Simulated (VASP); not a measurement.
# CaGe2Pd2 (I4/mmm) in VASP: single point with PBEsol

Aim: the single point of CaGe2Pd2 with PBEsol.

Program: VASP 6.6.1. These are calculated values, not measurements. Logs are shortened: lines on timing, memory, paths and dates and some standing lists are left out, and cuts for length are marked.

## Step 1: The cell of the first run

It takes space group I4/mmm (No. 139, tetragonal). The conventional cell has a = 4.270 Å, b = 4.270 Å, c = 10.094 Å, α = 90.00°, β = 90.00°, γ = 90.00°. Within 4.3 Å of Ca (site symmetry 4/mmm) lie 10 Ge at 3.27 to 3.80 Å and 8 Pd at 3.31 Å and 4 Ca at 4.27 Å. Ge (site symmetry 4mm) has 4 Pd at 2.49 Å and 1 Ge at 2.50 Å and 4 Ca at 3.27 Å within 3.3 Å. Within 3.4 Å of Pd (site symmetry -4m2) lie 4 Ge at 2.49 Å and 4 Pd at 3.02 Å and 4 Ca at 3.31 Å.

## Step 2: Single point, PBEsol

File INCAR:

```
SYSTEM = CaGe2Pd2
ALGO     = Normal         ! electronic algorithm
EDIFF    = 1E-6           ! SCF threshold, eV
ENCUT    = 500            ! plane-wave cutoff, eV
GGA      = PS             ! functional
GGA_COMPAT= .FALSE.      
ISIF     = 2              ! what is computed and relaxed
ISMEAR   = 0              ! smearing method
LASPH    = .TRUE.         ! aspherical terms in the spheres
LCHARG   = .TRUE.         ! write CHGCAR
LELF     = .TRUE.         ! ELF
LREAL    = .FALSE.        ! projectors in reciprocal space
LVHAR    = .TRUE.       
LWAVE    = .FALSE.        ! write WAVECAR
NBANDS   = 37             ! bands
NELM     = 120            ! most SCF steps
PREC     = Accurate       ! precision mode
SIGMA    = 0.1            ! smearing width, eV
```

File KPOINTS:

```
k-points
0
G
  12 12 12
  0 0 0
```

File POSCAR:

```
CaGe2Pd2
1.0
   -2.1349637482      2.1349637482      5.0468013732
    2.1349637482     -2.1349637482      5.0468013732
    2.1349637482      2.1349637482     -5.0468013732
Ca Ge Pd
1 2 2
Direct
    0.0000000000      0.0000000000      0.0000000000
    0.3761723881      0.3761723881      0.0000000000
    0.6238276119      0.6238276119      0.0000000000
    0.7500000000      0.2500000000      0.5000000000
    0.2500000000      0.7500000000      0.5000000000
```

Potentials or basis: VASP PAW PBE potentials, release 64 (Ca_sv, Ge_d, Pd).

Started as:

```sh
$ cat potpaw_PBE.64/Ca_sv/POTCAR potpaw_PBE.64/Ge_d/POTCAR potpaw_PBE.64/Pd/POTCAR > POTCAR
$ mpirun -np 1 vasp_std > vasp.out
```

OUTCAR:

```text
SYSTEM = CaGe2Pd2
   EDIFF = 1E-6
   ENCUT = 500
   GGA = PS
   ISIF = 2
   ISMEAR = 0
   LASPH = .TRUE.
   LREAL = .FALSE.
   NELM = 120
   PREC = Accurate

 ion  position               nearest neighbor table
   1  0.000  0.000  0.000-   4 3.31   5 3.31   4 3.31   5 3.31   4 3.31   5 3.31   4 3.31   5 3.31

   2  0.376  0.376  0.000-   4 2.49   5 2.49   5 2.49   4 2.49   3 2.50
   3  0.624  0.624  0.000-   5 2.49   4 2.49   4 2.49   5 2.49   2 2.50
   4  0.750  0.250  0.500-   2 2.49   3 2.49   2 2.49   3 2.49   5 3.02   5 3.02   5 3.02   5 3.02
                             1 3.31   1 3.31   1 3.31   1 3.31
   5  0.250  0.750  0.500-   2 2.49   3 2.49   2 2.49   3 2.49   4 3.02   4 3.02   4 3.02   4 3.02
                             1 3.31   1 3.31   1 3.31   1 3.31

  LATTYP: Found a body centered tetragonal cell.
 ALAT       =     4.2699274964
 C/A-ratio  =     2.3638815308

  Lattice vectors:

 A1 = (  -2.1349637482,   2.1349637482,   5.0468013732)
 A2 = (   2.1349637482,  -2.1349637482,   5.0468013732)
 A3 = (   2.1349637482,   2.1349637482,  -5.0468013732)

Analysis of symmetry for initial positions (statically):
=====================================================================
 Subroutine PRICEL returns:
 Original cell was already a primitive cell.

 Routine SETGRP: Setting up the symmetry group for a
 body centered tetragonal supercell.

 Subroutine GETGRP returns: Found 16 space group operations
 (whereof 16 operations were pure point group operations)
 out of a pool of 16 trial point group operations.

The static configuration has the point symmetry D_4h.

Analysis of symmetry for dynamics (positions and initial velocities):
=====================================================================
 Subroutine PRICEL returns:
 Original cell was already a primitive cell.

 Routine SETGRP: Setting up the symmetry group for a
 body centered tetragonal supercell.

 Subroutine GETGRP returns: Found 16 space group operations
 (whereof 16 operations were pure point group operations)
 out of a pool of 16 trial point group operations.

The dynamic configuration has the point symmetry D_4h.

 Subroutine INISYM returns: Found 16 space group operations
 (whereof 16 operations are pure point group operations),
 and found     1 'primitive' translations

----------------------------------------------------------------------------------------

                                     Primitive cell

  volume of cell :      92.0147

[... 92 lines left out ...]
   ENCUT  =  500.0 eV  36.75 Ry    6.06 a.u.  10.72 10.72 10.72*2*pi/ulx,y,z
   NELM   =    120;   NELMIN=  2; NELMDL= -5     # of ELM steps
   EDIFF  = 0.1E-05   stopping-criterion for ELM
   LREAL  =      F    real-space projection
   EDIFFG = 0.1E-04   stopping-criterion for IOM
   NSW    =      0    number of steps for IOM
   IBRION =     -1    ionic relax: 0-MD 1-quasi-New 2-CG
   NFREE  =      0    steps in history (QN), initial steepest desc. (CG)
   ISIF   =      2    stress and relaxation
   ISYM   =      2    0-nonsym 1-usesym 2-fastsym
   POTIM  = 0.5000    time-step for ionic-motion
   TEBEG  =    0.0;   TEEND  =   0.0 temperature during run
   PSTRESS=    0.0 pullay stress
   NELECT =      58.0000    total number of electrons
   NUPDOWN=      -1.0000    fix difference up-down
   EMIN   =  10.00;   EMAX   =-10.00  energy-range for DOS
   EFERMI =   0.00;   METHOD = LEGACY
   ISMEAR =     0;   SIGMA  =   0.10  broadening in eV -4-tet -1-fermi 0-gaus
   EFERMI_NEDOS =   21; number of points for ismear=-14 and -15
   IALGO  =     38    algorithm
   IMIX   =      4    mixing-type and parameters
     AMIX     =   0.40;   BMIX     =  1.00
     AMIX_MAG =   1.60;   BMIX_MAG =  1.00
  volume/ion in A,a.u.               =      18.40       124.19
  Fermi-wavevector in a.u.,A,eV,Ry     =   1.403670  2.652552 26.807425  1.970290
  Thomas-Fermi vector in A             =   2.526309
   LORBIT       =      0    0 simple, 1 ext, 2 COOP (PROOUT), +10 PAW based schemes
   GGA     = PS    functional components
   LHFCALC =     F    Hartree Fock is set to
   AEXX    =    0.0000 exact exchange contribution
   IVDW    =     0    specifies the selected vdW correction
   LEPSILON=     F    determine dielectric tensor
   LRPA    =     F    only Hartree local field effects (RPA)
 non-spin polarized calculation
 Gauss-broadening in eV      SIGMA  =   0.10
  energy-cutoff  :      500.00
  volume of cell :       92.01
 maximum number of plane-waves:      2356
 NGX is ok and might be reduce to    48
   NGX = 21   NGY = 21   NGZ = 21

 number of electron      58.0000008 magnetization

 Free energy of the ion-electron system (eV)
  ---------------------------------------------------
  ext. energy  EPLUGINS =         0.00000000
  ---------------------------------------------------
  free energy    TOTEN  =       -27.64478111 eV

  energy without entropy =      -27.63023211  energy(sigma->0) =      -27.63750661

 E-fermi :   7.0329     XC(G=0): -11.4871

 val. band max:        7.0327572641   @ k =   0.5000   0.2500   0.0833
 cond. band min:       7.0333759772   @ k =  -0.4167   0.2500  -0.0000
 fundamental gap:      0.0006187131
 Fermi energy:         7.0328696695

 k-point     1 :       0.0000    0.0000    0.0000
  band No.  band energies     occupation
      1     -33.6433      2.00000
      2     -17.4636      2.00000
      3     -17.3932      2.00000
      4     -17.3932      2.00000
      5     -17.3375      2.00000
      6     -17.3305      2.00000
[... 949 lines left out ...]
     36      11.7941      0.00000
     37      12.4145      0.00000

 [... further k-points ...]
[... 5 lines left out ...]
  --------------------------------------------------------------------------------------
  -------------------------------------------------------------------------------------
  Total        0.0583225      0.0583225      0.0660999      0.0000000      0.0000000      0.0000000
  in kB        1.0155219      1.0155219      1.1509445      0.0000000      0.0000000      0.0000000
  external PRESSURE =       1.0606628 kB  Pullay stress =       0.0000000 kB

 VOLUME and BASIS-vectors are now :
 -----------------------------------------------------------------------------
  energy-cutoff  :      500.00
  volume of cell :       92.01
      direct lattice vectors                 reciprocal lattice vectors
    -2.134963748  2.134963748  5.046801373     0.000000000  0.234196014  0.099072653
     2.134963748 -2.134963748  5.046801373     0.234196014  0.000000000  0.099072653
     2.134963748  2.134963748 -5.046801373     0.234196014  0.234196014  0.000000000

 POSITION                                       TOTAL-FORCE (eV/Angst)
 -----------------------------------------------------------------------------------
      0.00000      0.00000      0.00000        -0.000000     -0.000000     -0.000000
      0.00000      0.00000      3.79693        -0.000000     -0.000000      0.013775
      0.00000      0.00000      6.29667         0.000000      0.000000     -0.013775
      0.00000      2.13496      2.52340        -0.000000     -0.000000     -0.000000
      2.13496      0.00000      2.52340        -0.000000     -0.000000     -0.000000
 -----------------------------------------------------------------------------------
    total drift:                               -0.000000     -0.000000      0.000000

  FREE ENERGIE OF THE ION-ELECTRON SYSTEM (eV)
  ---------------------------------------------------
  free  energy   TOTEN  =       -27.6447811088 eV

  energy  without entropy=      -27.6302321058  energy(sigma->0) =      -27.63750661
```

stdout:

```text
POSCAR found type information on POSCAR CaGePd
 POSCAR found :  3 types and       5 ions
 scaLAPACK will be used
 -----------------------------------------------------------------------------
|                                                                             |
|                                                                             |
|     You enforced a specific xc type in the INCAR file but a different       |
|     I HOPE YOU KNOW WHAT YOU ARE DOING!                                     |
|                                                                             |
 -----------------------------------------------------------------------------

 LDA part: xc-table for (Slater+PW92), standard interpolation
 POSCAR, INCAR and KPOINTS ok, starting setup
 FFT: planning ... GRIDC
 FFT: planning ... GRID_SOFT
 FFT: planning ... GRID
 WAVECAR not read
 entering main loop
```

Run time: 25 min. Hardware: 1 thread of Intel Xeon 8259CL, shared host; peak memory 0.69 GiB.

Results:

```yaml
Free_energy: -27.6448 eV
Pressure: 0.1 GPa
Largest_force: 0.014 eV/Å
Band_gap_on_the_k_mesh: zero (bands 29 and 30 overlap by 1.81 eV)
```

Forces in eV/Å, atoms in the order of the input:
```
Ca   0.000  0.000  0.000
Ge   0.000  0.000  0.014
Ge   0.000  0.000 -0.014
Pd   0.000  0.000  0.000
Pd   0.000  0.000  0.000
```

Levels at points of the mesh, in eV from the Fermi level:
```tsv
k point	band 26	band 27	band 28	band 29	band 30	band 31	band 32	band 33
(0.00, 0.00, 0.00)	-2.00	-1.46	-0.69	-0.69	1.01	1.85	1.85	3.11
(0.50, 0.00, 0.00)	-3.22	-2.56	-1.47	0.33	1.75	2.34	2.81	3.40
(0.50, 0.50, 0.00)	-2.64	-2.62	-1.88	-0.88	-0.51	-0.48	2.88	4.07
(0.50, 0.50, 0.50)	-1.46	-1.09	-1.09	1.07	1.62	2.81	3.06	3.56
```

Caveat: the PAW data sets were made with another functional, which shifts forces and pressure a little.
